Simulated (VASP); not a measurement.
The cell holds one Al (fcc) (100) slab, with vacuum along c, ions free to move until forces fall under 0.03 eV/Å, no reconstruction beyond this cell, dipole correction on.

Input:

```
CELL_PARAMETERS angstrom
      2.85372     0.00000     0.00000
      0.00000     2.85372     0.00000
      0.00000     0.00000    31.09035
ATOMIC_POSITIONS crystal
  Al 0.50000 0.00000 0.26763
  Al 0.00000 0.50000 0.33378
  Al 0.50000 0.00000 0.40094
  Al 0.00000 0.50000 0.46739
  Al 0.50000 0.00000 0.53261
  Al 0.00000 0.50000 0.59906
  Al 0.50000 0.00000 0.66622
  Al 0.00000 0.50000 0.73237
```

Computed with PBE GGA, VASP's PBE PAW potentials (set 64) (plane waves; VASP 6.6.1). Run with 400 eV cut-off, 10×10×1 Γ-centred mesh, first-order Methfessel-Paxton smearing of 0.10 eV, potentials Al.

Slab and bulk use different k-meshes, so the surface energy is good to a few per cent at best.

Predict its surface energy, work function, band gap (on the k-mesh).

```
Item                                                         Value
------------------------  ----------------------------------------
surface energy                                          0.94 J/m^2
work function                                              4.23 eV
band gap (on the k-mesh)  none (metal, semimetal or under 0.01 eV)
```

Measured: work function 4.31 eV (computed value off by -0.08 eV), as given by Richard Tran et al., Surface Science (2019), arXiv:1902.07811.

The cell is a thin slab with vacuum, built from Al (fcc): (100) face.
